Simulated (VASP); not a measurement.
# From an unnamed-code input to VASP: KNaCl2 (database structure)

Unnamed-code input

```yaml
crystal:
  lattice:
    - [2.0932851455, 1.2085587422, 6.9443786827]
    - [-2.0932851455, 1.2085587422, 6.9443786827]
    - [0.0, -2.4171174844, 6.9443786827]
  atoms:
    - { symbol: K, position: [0.5, 0.5, 0.5] }
    - { symbol: Na, position: [0.0, 0.0, 0.0] }
    - { symbol: Cl, position: [0.7407153937, 0.7407153937, 0.7407153937] }
    - { symbol: Cl, position: [0.2592846063, 0.2592846063, 0.2592846063] }
kpoints:
  mp_grid: { grid: [8, 8, 8] }
  band_path:
    path:
      - [0.0, 0.0, 0.0]
      - [0.5, 0.5, 0.5]
      - [0.8131414198, 0.1868585802, 0.5]
      - [0.5, -0.1868585802, 0.1868585802]
      - [0.5, 0.0, 0.0]
      - [0.3434292901, -0.3434292901, 0.0]
      - [0.6565707099, 0.0, 0.3434292901]
      - [0.5, 0.0, 0.5]
    npoints: 1
hamiltonian:
  xc: pbe
scf:
  occupations: { method: fermi_dirac, width: 0.02 }
  n_extra_bands: 5
output:
  forces: true
  stress: true
  eigenvalues: true
```

Problem. Write VASP inputs for this cell and level of theory.

Solution. 

INCAR

```
ISMEAR = -1
LCHARG = .TRUE.
LELF = .TRUE.
PREC = Accurate
NBANDS = 23
ISIF = 2
EDIFF = 1E-7
NSW = 0
IBRION = -1
NELM = 120
LWAVE = .FALSE.
LREAL = .FALSE.
SIGMA = 0.02
GGA = PE
ENCUT = 520
LASPH = .TRUE.
```

KPOINTS

```
KPOINTS created by Atomic Simulation Environment
0
Gamma
8 8 8
0 0 0
```

KPOINTS_OPT

```
special points
8
Reciprocal
0.0000000000 0.0000000000 0.0000000000 1
0.5000000000 0.5000000000 0.5000000000 1
0.8131414198 0.1868585802 0.5000000000 1
0.5000000000 -0.1868585802 0.1868585802 1
0.5000000000 0.0000000000 0.0000000000 1
0.3434292901 -0.3434292901 0.0000000000 1
0.6565707099 0.0000000000 0.3434292901 1
0.5000000000 0.0000000000 0.5000000000 1
```

POSCAR

```
K  Na Cl
 1.0000000000000000
     2.0932851454533976    1.2085587422181643    6.9443786826550280
    -2.0932851454533976    1.2085587422181643    6.9443786826550280
     0.0000000000000000   -2.4171174844363286    6.9443786826550280
 K   Na  Cl
   1   1   2
Cartesian
 -0.0000000000000000 -0.0000000000000000 10.4165680239825438
  0.0000000000000000 -0.0000000000000000 -0.0000000000000000
 -0.0000000000000000 -0.0000000000000001 15.4314245694544443
  0.0000000000000000  0.0000000000000000  5.4017114785106433
```

VASP ran with the recommended PBE PAW datasets (30 valence electrons in the cell). Other inputs would serve too.

Each program uses its own PAW datasets. VASP's cell holds 30 valence electrons and the unnamed code's 32. The unnamed code's stress includes a Pulay correction; VASP's doesn't.

Cost: the PBE single point behind this (4 atoms in its input) took 6.3 min on one MPI rank of Intel Xeon Platinum 8488C. Launch command: `mpirun -np 1 vasp_std`. The host was shared with other jobs, which can slow a run.
